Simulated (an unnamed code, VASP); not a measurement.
# Cross-check of BaCuTeS between VASP and the unnamed code

Aim: how closely do two programs agree when they are given the same cell, functional and k mesh? The cell is invented: As first built, before any earlier steps moved the atoms (in the runner's words): it takes the BaCuS2 structure with some of its atoms replaced by other elements, volume scaled by an estimate. It may not be a known or stable phase. The cell is taken from a series of VASP runs on this material, whose earlier steps may have relaxed, scaled or displaced it; both programs get it as it stands.

Main program and level: unnamed code; plane waves, with VASP 6.6.1 beside it; relaxation of cell and atoms at PBEsol.

## 1. Set-up

The structure is orthorhombic, space group Imm2 (No. 44). The conventional cell has a = 3.851 Å, b = 4.371 Å, c = 12.038 Å, α = 90.00°, β = 90.00°, γ = 90.00°. Nearest to Ba lie 4 S at 3.19 Å and 2 Cu at 3.35 Å and 5 Te at 3.63 to 3.85 Å and 2 Ba at 3.85 Å. Te has 2 Cu at 2.55 Å and 5 Ba at 3.63 to 3.85 Å nearest. Nearest to Cu lie 2 S at 2.28 Å and 2 Te at 2.55 Å. S has 2 Cu at 2.28 Å and 4 Ba at 3.19 Å nearest. As first built, before any earlier steps moved the atoms (in the runner's words): sites of the BaCuS2 structure (space group 119) filled with other elements, volume scaled by an estimate. Farther neighbours and most contacts between anions are not listed.

## 2. VASP: relaxation of cell and atoms, PBEsol

The relaxed volume is the usual yardstick between codes: its relative difference is about their pressure difference at one cell divided by the bulk modulus.

Lines of VASP's logs that name or quote its potential files are left out.

INCAR

```
SYSTEM = BaCuTeS
PREC = Accurate
ENCUT = 400
EDIFF = 1E-06
NELM = 100
ISMEAR = -1
SIGMA = 0.05
LREAL = .FALSE.
ALGO = Normal
GGA = PS
NBANDS = 22
LORBIT = 11
LWAVE = .FALSE.
LCHARG = .FALSE.
KPAR = 2
IBRION = 2
NSW = 60
ISIF = 3
EDIFFG = -0.01
```

POSCAR

```
BaCuTeS
1.0
   -1.9253954439      2.1856361473      6.0190624853
    1.9253954439     -2.1856361473      6.0190624853
    1.9253954439      2.1856361473     -6.0190624853
Ba Te Cu S
1 1 1 1
Direct
    0.9721561820      0.9721561820      0.0000000000
    0.6524787410      0.6524787410      0.0000000000
    0.2616909618      0.7616909618      0.5000000000
    0.3636741152      0.3636741152      0.0000000000
```

KPOINTS

```
Automatic mesh
0
Gamma
7 7 7
0 0 0
```

PAW data sets: Ba_sv, Te, Cu and S (PBE family, release 64).

On the command line:

```bash
$ mpirun -np 2 vasp_std
```

Numbers of over 12 decimals in the logs are rounded to 6 here.

The program printed:

```text
[banner, memory and clock lines left out]
running    2 mpi-ranks, on    1 nodes
 distrk:  each k-point on    1 cores,    2 groups
 distr:  one band on    1 cores,    1 groups

 POSCAR found type information on POSCAR BaTeCuS
 POSCAR found :  4 types and       4 ions
|                                                                             |
|               ----> ADVICE to this user running VASP <----                  |
|                                                                             |
|     You enforced a specific xc type in the INCAR file but a different       |
|     [... a line on the potential file left out ...]
|     I HOPE YOU KNOW WHAT YOU ARE DOING!                                     |
|                                                                             |

 LDA part: xc-table for (Slater+PW92), standard interpolation
 POSCAR, INCAR and KPOINTS ok, starting setup
 FFT: planning ... GRIDC
 FFT: planning ... GRID_SOFT
 FFT: planning ... GRID
 WAVECAR not read
 entering main loop
       N       E                     dE             d eps       ncg     rms          rms(c)
DAV:   1     0.221572343451E+03    0.22157E+03   -0.11532E+04  2816   0.119E+03
DAV:   2     0.280360092937E+01   -0.21877E+03   -0.20707E+03  3002   0.289E+02
DAV:   3    -0.195945790929E+02   -0.22398E+02   -0.21185E+02  3934   0.985E+01
DAV:   4    -0.207632069288E+02   -0.11686E+01   -0.11614E+01  4086   0.201E+01
DAV:   5    -0.208095999510E+02   -0.46393E-01   -0.46352E-01  4168   0.396E+00    0.170E+01
DAV:   6    -0.250787115477E+02   -0.42691E+01   -0.79873E+01  3528   0.217E+02    0.151E+01
DAV:   7    -0.187446214434E+02    0.63341E+01   -0.19456E+01  3338   0.117E+02    0.682E+00
DAV:   8    -0.182086944170E+02    0.53593E+00   -0.61896E+00  4404   0.632E+01    0.350E+00
DAV:   9    -0.183049270110E+02   -0.96233E-01   -0.18565E+00  4194   0.376E+01    0.251E+00
DAV:  10    -0.182065505340E+02    0.98376E-01   -0.41059E-01  3964   0.216E+01    0.561E-01
DAV:  11    -0.182128171741E+02   -0.62666E-02   -0.57176E-02  4560   0.348E+00    0.671E-01
DAV:  12    -0.182122940419E+02    0.52313E-03   -0.52211E-03  4540   0.134E+00    0.187E-01
DAV:  13    -0.182124043618E+02   -0.11032E-03   -0.16017E-03  4544   0.108E+00    0.102E-01
DAV:  14    -0.182122952894E+02    0.10907E-03   -0.78245E-04  4486   0.845E-01    0.828E-02
DAV:  15    -0.182122949501E+02    0.33928E-06   -0.68514E-05  4056   0.601E-02    0.260E-02
DAV:  16    -0.182122939571E+02    0.99305E-06   -0.16708E-06  2776   0.208E-02
   1 F= -.18212294E+02 E0= -.18203890E+02  d E =-.182123E+02
[... from here on, the cycles between the ionic steps are left out ...]
   2 F= -.18212282E+02 E0= -.18203864E+02  d E =0.121793E-04
   3 F= -.18212352E+02 E0= -.18203937E+02  d E =-.581732E-04
   4 F= -.18212375E+02 E0= -.18203963E+02  d E =-.814410E-04
   5 F= -.18212695E+02 E0= -.18204306E+02  d E =-.319820E-03
   6 F= -.18212872E+02 E0= -.18204512E+02  d E =-.496314E-03
   7 F= -.18212840E+02 E0= -.18204556E+02  d E =-.464515E-03
   8 F= -.18212926E+02 E0= -.18204600E+02  d E =-.550740E-03
   9 F= -.18213042E+02 E0= -.18204658E+02  d E =-.115989E-03
  10 F= -.18213051E+02 E0= -.18204648E+02  d E =-.124363E-03
  11 F= -.18213052E+02 E0= -.18204642E+02  d E =-.125915E-03
 curvature:  -1.46 expect dE=-0.270E-04 dE for cont linesearch -0.661E-07
 trial: gam= 0.02836 g(F)=  0.174E-04 g(S)=  0.105E-05 ort = 0.304E-05 (trialstep = 0.140E+01)
 search vector abs. value=  0.188E-04
 bond charge predicted
       N       E                     dE             d eps       ncg     rms          rms(c)
DAV:   1    -0.182130940062E+02   -0.42026E-04   -0.27424E-03  4170   0.490E-01    0.480E-02
DAV:   2    -0.182131065163E+02   -0.12510E-04   -0.45083E-04  3872   0.640E-01    0.417E-02
DAV:   3    -0.182130731401E+02    0.33376E-04   -0.15930E-04  3714   0.431E-01    0.112E-02
DAV:   4    -0.182130722046E+02    0.93544E-06   -0.14721E-05  3962   0.297E-02    0.800E-03
DAV:   5    -0.182130716009E+02    0.60374E-06   -0.10710E-06  1804   0.373E-02
  12 F= -.18213072E+02 E0= -.18204658E+02  d E =-.195476E-04
 trial-energy change:   -0.000020  1 .order   -0.000019   -0.000026   -0.000013
 step:   2.7303(harm=  2.7303)  dis= 0.00166  next Energy=   -18.213077 (dE=-0.254E-04)
 reached required accuracy - stopping structural energy minimisation
```

Hardware: 2 MPI ranks of Intel Xeon Platinum 8375C at 2.90GHz (Ice Lake), shared host.

OUTCAR, selected parts (step 2):

```text
ion  position               nearest neighbor table
   1  0.972  0.972  0.000-   4 3.19   4 3.19   4 3.19   4 3.19   3 3.35   3 3.35   2 3.63   2 3.63
                             2 3.63   2 3.63   2 3.85
   2  0.652  0.652  0.000-   3 2.55   3 2.55   1 3.63   1 3.63   1 3.63   1 3.63   1 3.85
   3  0.262  0.762  0.500-   4 2.28   4 2.28   2 2.55   2 2.55   1 3.35   1 3.35
   4  0.364  0.364  0.000-   3 2.28   3 2.28   1 3.19   1 3.19   1 3.19   1 3.19

  LATTYP: Found a body centered orthorhombic cell.
 ALAT       =     3.8507908878
 B/A-ratio  =     1.1351622100
 C/A-ratio  =     3.1261435174

 Subroutine GETGRP returns: Found  4 space group operations
 (whereof  4 operations were pure point group operations)

The static configuration has the point symmetry C_2v.

 Found     64 irreducible k-points:

   k-points           NKPTS =     64   k-points in BZ     NKDIM =     64   number of bands    NBANDS=     22

   dimension x,y,z NGX =    48 NGY =   48 NGZ =   48
   dimension x,y,z NGXF=    96 NGYF=   96 NGZF=   96

   ENCUT  =  400.0 eV  29.40 Ry    5.42 a.u.  10.90 10.90 10.90*2*pi/ulx,y,z

   NELECT =      33.0000    total number of electrons

 k-points in reciprocal lattice and weights: Automatic mesh
   0.00000000  0.00000000  0.00000000       0.003
   0.14285714  0.00000000 -0.00000000       0.012
   0.28571429  0.00000000 -0.00000000       0.012
   0.42857143  0.00000000 -0.00000000       0.012
   0.00000000  0.14285714  0.00000000       0.012
   0.14285714  0.14285714 -0.00000000       0.023
   0.28571429  0.14285714 -0.00000000       0.023
   0.42857143  0.14285714 -0.00000000       0.023
  -0.42857143  0.14285714  0.00000000       0.023
[...]
0.42857143 -0.42857143  0.42857143       0.006
  -0.42857143 -0.42857143  0.42857143       0.006

 average (electrostatic) potential at core
       1 -34.7432       2 -89.0816       3 -66.1663       4 -86.4529

 E-fermi :   4.5836

 k-point     1 :       0.0000    0.0000    0.0000
  band No.  band energies     occupation
    ...
     11       1.9751      2.00000
     12       2.1056      2.00000
     13       2.2737      2.00000
     14       3.5394      2.00000
     15       4.5117      1.61643
     16       5.2945      0.00000
     17       5.4084      0.00000
     18       5.5061      0.00000
     19       7.2892      0.00000
     20       8.7164      0.00000
    ...

 k-point     2 :       0.1429    0.0000   -0.0000
  band No.  band energies     occupation
    ...
     11       1.7994      2.00000
     12       2.0681      2.00000
     13       2.3598      2.00000
     14       3.6350      2.00000
     15       3.8581      2.00000
     16       5.2048      0.00001
     17       5.2102      0.00001
     18       5.9777      0.00000
     19       8.1359      0.00000
     20       8.4176      0.00000
    ...

 k-point     3 :       0.2857    0.0000   -0.0000
  band No.  band energies     occupation
    ...
     11       1.7350      2.00000
     12       1.9977      2.00000
     13       2.2990      2.00000
     14       3.3069      2.00000
     15       3.7853      2.00000
     16       4.7877      0.03323
     17       5.1428      0.00003
     18       6.6668      0.00000
     19       7.8984      0.00000
     20       8.9628      0.00000
    ...

  Total       -0.0109228     -0.0115852     -0.0016747      0.0000000      0.0000000      0.0000000
  in kB       -0.1725367     -0.1830000     -0.0264531      0.0000000      0.0000000      0.0000000
  external PRESSURE =      -0.1273299 kB  Pullay stress =       0.0000000 kB

  energy-cutoff  :      400.00
  volume of cell :      101.43
      direct lattice vectors                 reciprocal lattice vectors
    -1.916942514  2.180616254  6.066149692     0.000000000  0.229292980  0.082424606
     1.916942514 -2.180616254  6.066149692     0.260832026  0.000000000  0.082424606
     1.916942514  2.180616254 -6.066149692     0.260832026  0.229292980  0.000000000

 POSITION                                       TOTAL-FORCE (eV/Angst)
 -----------------------------------------------------------------------------------
      0.00000      0.00000     11.79394        -0.000000      0.000000     -0.006982
      0.00000      0.00000      7.92041         0.000000     -0.000000     -0.003741
      1.91694     -0.00000      3.17545         0.000000      0.000000      0.004550
      0.00000      0.00000      4.40788        -0.000000      0.000000      0.006173
 -----------------------------------------------------------------------------------
    total drift:                                0.000001      0.000000      0.000251

  FREE ENERGIE OF THE ION-ELECTRON SYSTEM (eV)
  ---------------------------------------------------
  free  energy   TOTEN  =       -18.2130716009 eV

  energy  without entropy=      -18.1962450088  energy(sigma->0) =      -18.20465830

 reached required accuracy - stopping structural energy minimisation

 total charge
# of ion       s       p       d       tot
------------------------------------------
    1        2.005   5.586   0.333   7.924
    2        1.365   1.997   0.033   3.394
    3        0.415   0.409   9.188  10.012
    4        1.322   2.364   0.000   3.686
--------------------------------------------------
tot          5.107  10.356   9.553  25.016

[... 3 further parts left out ...]
```

This run has no spin polarisation, so a moment on Cu, if there is one, isn't seen. Its electron count is odd, so without a moment it is a metal by construction. The k-mesh is coarse for a metal. The run keeps the 4 symmetry operations of its start, so it cannot find a distortion of lower symmetry.

[end of part 1 of 2]

[Lines on the potential files, build, host, timing and source positions are cut from VASP's logs without a mark.]

[Logs are printed without paths, hosts, clocks, repeated set-up lines and the standing remarks that a program may print on its own settings, such as how far it seeks lower states.]

[Hosts, paths, dates, database ids (printed as entryN), source tags and the programs' standing remarks are cut or masked in the printed files.]
